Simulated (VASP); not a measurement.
# TiC: convergence, molecular dynamics at constant energy

TiC, Fm-3m (no. 225), 8 atoms in the cell. PBE, molecular dynamics; PAW potentials Ti, C (PBE set). VASP 6.6.1.

Wanted: spread of the conserved energy within 1 meV/atom; rise of the mean potential energy above the start within 2 meV/atom; mean pressure within 0.5 GPa.

Ensemble: NVE; Temperature set (K): 600.

POSCAR:
```
TiC
1.0
    4.3314376874      0.0000000000      0.0000000000
    0.0000000000      4.3314376874      0.0000000000
    0.0000000000      0.0000000000      4.3314376874
Ti C
4 4
Direct
    0.0000000000      0.0000000000      0.0000000000
    0.0000000000      0.5000000000      0.5000000000
    0.5000000000      0.0000000000      0.5000000000
    0.5000000000      0.5000000000      0.0000000000
    0.5000000000      0.0000000000      0.0000000000
    0.5000000000      0.5000000000      0.5000000000
    0.0000000000      0.0000000000      0.5000000000
    0.0000000000      0.5000000000      0.0000000000
```

The series start from Time step (fs): 1; Electronic threshold (eV): 1e-5; Cutoff (eV): 400; k mesh: 3 × 3 × 3; Precision and projection: Accurate, reciprocal space; Electronic algorithm: Normal; Extrapolation between steps: IWAVPR 12, NELMIN 4. Each series keeps the choices made before it, and each single choice may use up half of a tolerance.

## Time step (fs)

| Time step (fs) | Spread of the conserved energy (meV/atom) | Rise of the mean potential energy above the start (meV/atom) | Mean pressure (GPa) | Time (s) |
|---|---|---|---|---|
| 3 | 1.0 | 32.0 | 1.57 | 23 |
| 2 | 0.4 | 31.9 | 1.58 | 34 |
| 1.5 | 0.2 | 31.9 | 1.58 | 43 |
| 1 | 0.1 | 32.0 | 1.58 | 63 |
| 0.5 (reference) | 0.0 | 32.2 | 1.58 | 120 |

Chosen: 2, the loosest value from which every tighter one stays within half of the tolerance.

## Electronic threshold (eV)

| Electronic threshold (eV) | Spread of the conserved energy (meV/atom) | Rise of the mean potential energy above the start (meV/atom) | Mean pressure (GPa) | Time (s) |
|---|---|---|---|---|
| 0.001 | 0.5 | 31.9 | 1.62 | 28 |
| 0.0001 | 0.5 | 31.9 | 1.58 | 33 |
| 1e-5 | 0.4 | 31.9 | 1.58 | 34 |
| 1e-6 | 0.4 | 31.9 | 1.58 | 36 |
| 1e-7 (reference) | 0.4 | 31.9 | 1.58 | 48 |

Chosen: 0.001.

## Cutoff (eV)

| Cutoff (eV) | Spread of the conserved energy (meV/atom) | Rise of the mean potential energy above the start (meV/atom) | Mean pressure (GPa) | Time (s) |
|---|---|---|---|---|
| 300 | 0.4 | 31.8 | -5.07 | 20 |
| 360 | 0.5 | 31.9 | 0.01 | 31 |
| 400 | 0.5 | 31.9 | 1.62 | 28 |
| 460 | 0.5 | 32.0 | 2.61 | 36 |
| 520 | 0.5 | 31.8 | 2.70 | 37 |
| 580 (reference) | 0.5 | 31.8 | 2.61 | 52 |

Chosen: 460.

## k mesh

| k mesh | Spread of the conserved energy (meV/atom) | Rise of the mean potential energy above the start (meV/atom) | Mean pressure (GPa) | Time (s) |
|---|---|---|---|---|
| 1 × 1 × 1 | no result | no result | no result | 17 |
| 3 × 3 × 3 | 0.5 | 32.0 | 2.61 | 36 |
| 4 × 4 × 4 | 0.6 | 32.9 | 2.84 | 58 |
| 5 × 5 × 5 (reference) | 0.6 | 32.9 | 2.51 | 90 |

Chosen: 5 × 5 × 5; the next looser run already misses, so convergence isn't shown beyond this value.

## Precision and projection

| Precision and projection | Spread of the conserved energy (meV/atom) | Rise of the mean potential energy above the start (meV/atom) | Mean pressure (GPa) | Time (s) |
|---|---|---|---|---|
| Accurate, reciprocal space | 0.6 | 32.9 | 2.51 | 90 |
| Accurate, Auto | 0.6 | 33.0 | 2.50 | 129 |
| Normal, Auto | 0.6 | 33.0 | 2.48 | 56 |
| Single, Auto | 0.6 | 32.9 | 2.49 | 116 |
| Low, On | 20.0 | 26.5 | -31.26 | 38 |

Chosen: Normal, Auto, the fastest of those that stay within half of the tolerance.

## Electronic algorithm

| Electronic algorithm | Spread of the conserved energy (meV/atom) | Rise of the mean potential energy above the start (meV/atom) | Mean pressure (GPa) | Time (s) |
|---|---|---|---|---|
| Normal | 0.6 | 33.0 | 2.48 | 56 |
| Fast | 0.9 | 33.1 | 2.44 | 55 |
| VeryFast | 0.6 | 32.9 | 2.45 | 55 |
| All | 1.0 | 33.0 | 2.43 | 70 |

Chosen: Normal; no other choice that stays within half of the tolerance saves 30 % of the time.

## Extrapolation between steps

| Extrapolation between steps | Spread of the conserved energy (meV/atom) | Rise of the mean potential energy above the start (meV/atom) | Mean pressure (GPa) | Time (s) |
|---|---|---|---|---|
| IWAVPR 12, NELMIN 4 | 0.6 | 33.0 | 2.48 | 56 |
| NELMIN 2 | 0.7 | 33.0 | 2.48 | 51 |
| MAXMIX 40 | 0.6 | 33.0 | 2.45 | 66 |
| IWAVPR 11 | 1.8 | 32.6 | 2.48 | 70 |
| IWAVPR 0 | 2.3 | 32.4 | 2.43 | 97 |
| IWAVPR 13 | 1.2 | 33.2 | 2.50 | 74 |

Chosen: IWAVPR 12, NELMIN 4.

## All choices together

| Input | Spread of the conserved energy (meV/atom) | Rise of the mean potential energy above the start (meV/atom) | Mean pressure (GPa) | Time (s) |
|---|---|---|---|---|
| defaults with a 3 fs step (naive) | no result | no result | no result | 10 |
| chosen settings | 0.6 | 33.0 | 2.48 | 56 |
| reference settings throughout | 0.0 | 33.5 | 2.55 | 512 |

The chosen settings stay within the tolerance of the reference run, but the reference itself isn't shown to be converged in: k mesh.

## The input

INCAR:
```
ALGO     = Normal         # electronic algorithm
ANDERSEN_PROB= 0.0          
EDIFF    = 0.001          # SCF threshold, eV
ENCUT    = 460            # plane-wave cutoff, eV
GGA      = PE             # functional
IBRION   = 0              # ionic algorithm
ISIF     = 2              # what is computed and relaxed
ISMEAR   = -1             # smearing method
ISYM     = 0            
KPAR     = 4            
LASPH    = T              # aspherical terms in the spheres
LCHARG   = F              # write CHGCAR
LREAL    = Auto         
LWAVE    = F              # write WAVECAR
MDALGO   = 1            
NELM     = 60             # most SCF steps
NELMIN   = 4            
NSW      = 20             # ionic steps
POTIM    = 2.0            # step
PREC     = Normal         # precision mode
RANDOM_SEED= 312851 0 0   
SIGMA    = 0.05           # smearing width, eV
TEBEG    = 600           
```

KPOINTS:
```
Automatic mesh
0
Gamma
  5 5 5
  0 0 0
```

Commands:
```
cat potpaw_PBE.64/Ti/POTCAR potpaw_PBE.64/C/POTCAR > POTCAR
mpirun -np 4 vasp_std > vasp.out
```

Limits: 40 fs of 8 atoms are too short for converged averages; the cell is only 4.3 Å across, so each atom moves in step with near copies of itself.

The chosen input took VASP 6.6.1 56 s on 4 cores (Intel Xeon 6975P-C (Granite Rapids)), a shared host.

## An input that fails: no time step given

VASP's message: Fatal error! IBRION=0, but no entry for POTIM on file INCAR. MUST be specified!.

Changed tags against the starting input:
```
- POTIM = 1.0
```
